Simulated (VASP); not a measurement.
# Ta3Au (Pm-3n) in VASP: a series of runs, part 2 of 2

VASP 6.6.1. Earlier steps stand in the parts before.

**3. Relaxation of cell and atoms, r2SCAN**

This run uses another cell than the first one, of 17.94 Å³/atom, 1.016 times its volume.

Contents of POSCAR:

```
Ta3Au
1.0
    5.2361340000      0.0000000000      0.0000000000
    0.0000000000      5.2361340000      0.0000000000
    0.0000000000      0.0000000000      5.2361340000
Ta Au
6 2
Direct
    0.2500000000      0.0000000000      0.5000000000
    0.5000000000      0.7500000000      0.0000000000
    0.7500000000      0.0000000000      0.5000000000
    0.5000000000      0.2500000000      0.0000000000
    0.0000000000      0.5000000000      0.7500000000
    0.0000000000      0.5000000000      0.2500000000
    0.0000000000      0.0000000000      0.0000000000
    0.5000000000      0.5000000000      0.5000000000
```

Contents of INCAR.step1:

```
SYSTEM = Ta3Au
PREC = Accurate
ENCUT = 600
ISMEAR = -1
SIGMA = 0.1
LREAL = .FALSE.
LASPH = .TRUE.
NELM = 80
GGA = PE
ALGO = Normal
EDIFF = 1E-4
LWAVE = .TRUE.
LCHARG = .FALSE.
LUSENCCL = .FALSE.
```

Contents of INCAR.step2:

```
SYSTEM = Ta3Au
PREC = Accurate
ENCUT = 600
EDIFF = 1E-7
ISMEAR = -1
SIGMA = 0.1
LREAL = .FALSE.
LASPH = .TRUE.
NELM = 80
ALGO = Normal
ISIF = 3
LWAVE = .FALSE.
LCHARG = .FALSE.
METAGGA = R2SCAN
LMIXTAU = .TRUE.
IBRION = 2
NSW = 100
EDIFFG = -0.03
ISTART = 1
LUSENCCL = .FALSE.
```

Contents of KPOINTS:

```
Automatic mesh
0
G
  7 7 7
  0 0 0
```

Potentials or basis: VASP PAW PBE potentials, release 64 (Ta_pv, Au).

On the command line:

```bash
$ cat potpaw_PBE.64/Ta_pv/POTCAR potpaw_PBE.64/Au/POTCAR > POTCAR
$ cp INCAR.step1 INCAR
$ mpirun -np 1 vasp_std > vasp.out
$ cp INCAR.step2 INCAR
$ mpirun -np 1 vasp_std > vasp.out
```

OUTCAR:

```text
SYSTEM = Ta3Au
   PREC = Accurate
   ENCUT = 600
   EDIFF = 1E-7
   ISMEAR = -1
   LREAL = .FALSE.
   LASPH = .TRUE.
   NELM = 80
   ISIF = 3
   METAGGA = R2SCAN
   IBRION = 2
   NSW = 100
   EDIFFG = -0.03
   ISTART = 1

 ion  position               nearest neighbor table
   1  0.250  0.000  0.500-   3 2.62   3 2.62   8 2.93   7 2.93   8 2.93   7 2.93   5 3.21   6 3.21
                             6 3.21   5 3.21   4 3.21   2 3.21   4 3.21   2 3.21
   2  0.500  0.750  0.000-   4 2.62   4 2.62   8 2.93   8 2.93   7 2.93   7 2.93   6 3.21   5 3.21
                             6 3.21   5 3.21   1 3.21   1 3.21   3 3.21   3 3.21
   3  0.750  0.000  0.500-   1 2.62   1 2.62   8 2.93   7 2.93   8 2.93   7 2.93   5 3.21   6 3.21
                             6 3.21   5 3.21   4 3.21   2 3.21   4 3.21   2 3.21
   4  0.500  0.250  0.000-   2 2.62   2 2.62   8 2.93   8 2.93   7 2.93   7 2.93   6 3.21   5 3.21
                             6 3.21   5 3.21   3 3.21   1 3.21   3 3.21   1 3.21
   5  0.000  0.500  0.750-   6 2.62   6 2.62   8 2.93   7 2.93   7 2.93   8 2.93   3 3.21   4 3.21
                             1 3.21   3 3.21   1 3.21   2 3.21   4 3.21   2 3.21
   6  0.000  0.500  0.250-   5 2.62   5 2.62   8 2.93   7 2.93   7 2.93   8 2.93   3 3.21   4 3.21
                             1 3.21   3 3.21   1 3.21   2 3.21   4 3.21   2 3.21
   7  0.000  0.000  0.000-   1 2.93   2 2.93   3 2.93   4 2.93   5 2.93   6 2.93   1 2.93   3 2.93
                             5 2.93   6 2.93   2 2.93   4 2.93
   8  0.500  0.500  0.500-   1 2.93   2 2.93   3 2.93   4 2.93   5 2.93   6 2.93   2 2.93   4 2.93
                             1 2.93   3 2.93   5 2.93   6 2.93

  LATTYP: Found a simple cubic cell.
 ALAT       =     5.2361340000

  Lattice vectors:

 A1 = (   5.2361340000,   0.0000000000,   0.0000000000)
 A2 = (   0.0000000000,   5.2361340000,   0.0000000000)
 A3 = (   0.0000000000,   0.0000000000,   5.2361340000)

Analysis of symmetry for initial positions (statically):
=====================================================================
 Subroutine PRICEL returns:
 Original cell was already a primitive cell.

 Routine SETGRP: Setting up the symmetry group for a
 simple cubic supercell.

 Subroutine GETGRP returns: Found 48 space group operations
 (whereof 24 operations were pure point group operations)
 out of a pool of 48 trial point group operations.

The static configuration has the point symmetry T_h .
 The point group associated with its full space group is O_h .

Analysis of symmetry for dynamics (positions and initial velocities):
=====================================================================
 Subroutine PRICEL returns:
 Original cell was already a primitive cell.

 Routine SETGRP: Setting up the symmetry group for a
 simple cubic supercell.

 Subroutine GETGRP returns: Found 48 space group operations
 (whereof 24 operations were pure point group operations)
 out of a pool of 48 trial point group operations.

The dynamic configuration has the point symmetry T_h .
 The point group associated with its full space group is O_h .

 Subroutine INISYM returns: Found 48 space group operations
 (whereof 24 operations are pure point group operations),
 and found     1 'primitive' translations

----------------------------------------------------------------------------------------

                                     Primitive cell

  volume of cell :     143.5596

  direct lattice vectors                    reciprocal lattice vectors
     5.236134000  0.000000000  0.000000000     0.190980598  0.000000000  0.000000000
     0.000000000  5.236134000  0.000000000     0.000000000  0.190980598  0.000000000
[... 45 lines left out ...]
     0.000000000  0.000000000  0.000000000

 Subroutine IBZKPT returns following result:
 ===========================================

 Found     20 irreducible k-points:

 Following reciprocal coordinates:
            Coordinates               Weight
  0.000000  0.000000  0.000000      1.000000
  0.142857  0.000000  0.000000      6.000000
  0.285714  0.000000  0.000000      6.000000
  0.428571  0.000000  0.000000      6.000000
  0.142857  0.142857  0.000000     12.000000
  0.285714  0.142857  0.000000     24.000000
[... 12 lines left out ...]
  0.428571  0.428571  0.285714     24.000000
  0.428571  0.428571  0.428571      8.000000
   k-points           NKPTS =     20   k-points in BZ     NKDIM =     20   number of bands    NBANDS=     52
   number of dos      NEDOS =    301   number of ions     NIONS =      8
   total plane-waves  NPLWV =  74088
   dimension x,y,z NGX =    42 NGY =   42 NGZ =   42
   dimension x,y,z NGXF=    84 NGYF=   84 NGZF=   84
   ions per type =               6   2
   NGX,Y,Z   is equivalent  to a cutoff of  13.33, 13.33, 13.33 a.u.
   NGXF,Y,Z  is equivalent  to a cutoff of  26.67, 26.67, 26.67 a.u.
 SYSTEM =  Ta3Au
   PREC   = accura    normal or accurate (medium, high low for compatibility)
   ISTART =      1    job   : 0-new  1-cont  2-samecut
   ICHARG =      0    charge: 1-file 2-atom 10-const
   ISPIN  =      1    spin polarized calculation?
   LNONCOLLINEAR =      F non collinear calculations
   LSORBIT =      F    spin-orbit coupling
   LASPH  =      T    aspherical Exc in radial PAW
   ENCUT  =  600.0 eV  44.10 Ry    6.64 a.u.  10.46 10.46 10.46*2*pi/ulx,y,z
   NELM   =     80;   NELMIN=  2; NELMDL=  0     # of ELM steps
   EDIFF  = 0.1E-06   stopping-criterion for ELM
   LREAL  =      F    real-space projection
   EDIFFG = -.3E-01   stopping-criterion for IOM
   NSW    =    100    number of steps for IOM
   IBRION =      2    ionic relax: 0-MD 1-quasi-New 2-CG
   NFREE  =      1    steps in history (QN), initial steepest desc. (CG)
   ISIF   =      3    stress and relaxation
   ISYM   =      2    0-nonsym 1-usesym 2-fastsym
   POTIM  = 0.5000    time-step for ionic-motion
   TEBEG  =    0.0;   TEEND  =   0.0 temperature during run
   PSTRESS=    0.0 pullay stress
   NELECT =      88.0000    total number of electrons
   NUPDOWN=      -1.0000    fix difference up-down
   EMIN   =  10.00;   EMAX   =-10.00  energy-range for DOS
   EFERMI =   0.00;   METHOD = LEGACY
   ISMEAR =    -1;   SIGMA  =   0.10  broadening in eV -4-tet -1-fermi 0-gaus
   EFERMI_NEDOS =   21; number of points for ismear=-14 and -15
   IALGO  =     38    algorithm
   IMIX   =      4    mixing-type and parameters
     AMIX     =   0.40;   BMIX     =  1.00
     AMIX_MAG =   1.60;   BMIX_MAG =  1.00
  volume/ion in A,a.u.               =      17.94       121.10
  Fermi-wavevector in a.u.,A,eV,Ry     =   1.390673  2.627991 26.313272  1.933971
  Thomas-Fermi vector in A             =   2.514585
   LORBIT       =      0    0 simple, 1 ext, 2 COOP (PROOUT), +10 PAW based schemes
   METAGGA = R2SCAN    functional components
   LHFCALC =     F    Hartree Fock is set to
   AEXX    =    0.0000 exact exchange contribution
   IVDW    =     0    specifies the selected vdW correction
   LEPSILON=     F    determine dielectric tensor
   LRPA    =     F    only Hartree local field effects (RPA)
 conjugate gradient relaxation of ions
 non-spin polarized calculation
  energy-cutoff  :      600.00
  volume of cell :      143.56
 maximum number of plane-waves:      4809
 NGX is ok and might be reduce to    42
   NGX = 21   NGY = 21   NGZ = 21

--------------------------------------- Ionic step        1  -------------------------------------------

 number of electron      87.9999983 magnetization

 Free energy of the ion-electron system (eV)
  ---------------------------------------------------
  ext. energy  EPLUGINS =         0.00000000
  ---------------------------------------------------
  free energy    TOTEN  =      -393.30026094 eV

  energy without entropy =     -392.97451837  energy(sigma->0) =     -393.13738965

------------------------ aborting loop because EDIFF is reached ----------------------------------------

  FORCE on cell =-STRESS in cart. coord.  units (eV):
  Direction    XX          YY          ZZ          XY          YZ          ZX
  --------------------------------------------------------------------------------------
  -------------------------------------------------------------------------------------
  Total       -2.3392432     -2.3392432     -2.3392432      0.0000000      0.0000000     -0.0000000
  in kB      -26.1068036    -26.1068036    -26.1068036      0.0000000      0.0000000     -0.0000000
  external PRESSURE =     -26.1068036 kB  Pullay stress =       0.0000000 kB
[... 71 lines left out ...]
--------------------------------------- Ionic step        3  -------------------------------------------

 number of electron      87.9999985 magnetization

 Free energy of the ion-electron system (eV)
  ---------------------------------------------------
  ext. energy  EPLUGINS =         0.00000000
  ---------------------------------------------------
  free energy    TOTEN  =      -393.31508043 eV

  energy without entropy =     -392.99120716  energy(sigma->0) =     -393.15314380

 E-fermi :   6.9941     XC(G=0): -13.8210

 val. band max:        6.9903717192   @ k =   0.2857   0.2857   0.1429
 cond. band min:       7.0006492188   @ k =   0.4286   0.4286   0.2857
 fundamental gap:      0.0102774996
 Fermi energy:         6.9940575759

 k-point     1 :       0.0000    0.0000    0.0000
  band No.  band energies     occupation
      1     -29.5184      2.00000
      2     -29.5184      2.00000
      3     -29.3642      2.00000
      4     -28.8642      2.00000
      5     -28.8642      2.00000
      6     -28.8642      2.00000
[... 1124 lines left out ...]
  FREE ENERGIE OF THE ION-ELECTRON SYSTEM (eV)
  ---------------------------------------------------
  free  energy   TOTEN  =      -393.3150804328 eV

  energy  without entropy=     -392.9912071644  energy(sigma->0) =     -393.15314380

 reached required accuracy - stopping structural energy minimisation
```

Run time: 7.7 min. Hardware: 1 × NVIDIA H100 80GB with 1 thread of AMD EPYC 7R13 (Zen 3), shared host; peak memory 1.4 GiB.

What came out:

| Quantity | Value |
| --- | --- |
| Free energy | -393.3151 eV |
| Relaxed volume | 17.72 Å³/atom |
| Relaxed cell | a = 5.214 Å, b = 5.214 Å, c = 5.214 Å, α = 90.00°, β = 90.00°, γ = 90.00° |
| Space group after relaxing (to 0.05 Å) | Pm-3n (No. 223) |
| Energy gained by relaxing | 1.9 meV/atom |
| Ionic steps | 3 |
| Pressure after relaxing | 0.0 GPa |
| Band gap on the k mesh | zero (band 44 reaches 7.17 eV, above the bottom of band 45 at 6.77 eV) |

Step by step:
| step | energy change (eV) | largest force (eV/Å) | pressure (GPa) | volume (Å³) |
| --- | --- | --- | --- | --- |
| 1 | 0.0000 | 0.0000 | -2.61 | 143.56 |
| 2 | 0.0728 | 0.0000 | 6.88 | 137.57 |
| 3 | -0.0148 | 0.0000 | -0.02 | 141.79 |

Final structure:
```
CELL_PARAMETERS angstrom
5.21448 0.00000 0.00000
0.00000 5.21448 0.00000
0.00000 0.00000 5.21448
ATOMIC_POSITIONS crystal
Ta 0.25000 0.00000 0.50000
Ta 0.50000 0.75000 0.00000
Ta 0.75000 0.00000 0.50000
Ta 0.50000 0.25000 0.00000
Ta 0.00000 0.50000 0.75000
Ta 0.00000 0.50000 0.25000
Au 0.00000 0.00000 0.00000
Au 0.50000 0.50000 0.50000
```

Levels at points of the mesh, in eV from the Fermi level:
```
           k point  band 41  band 42  band 43  band 44  band 45  band 46  band 47  band 48
(0.00, 0.00, 0.00)    -2.17    -2.17    -1.75    -0.02    -0.02     0.32     0.32     0.32
```

Caveat: the PAW data sets were made with another functional, which shifts forces and pressure a little; spin-orbit coupling is left out, which moves the levels of the heavy elements.
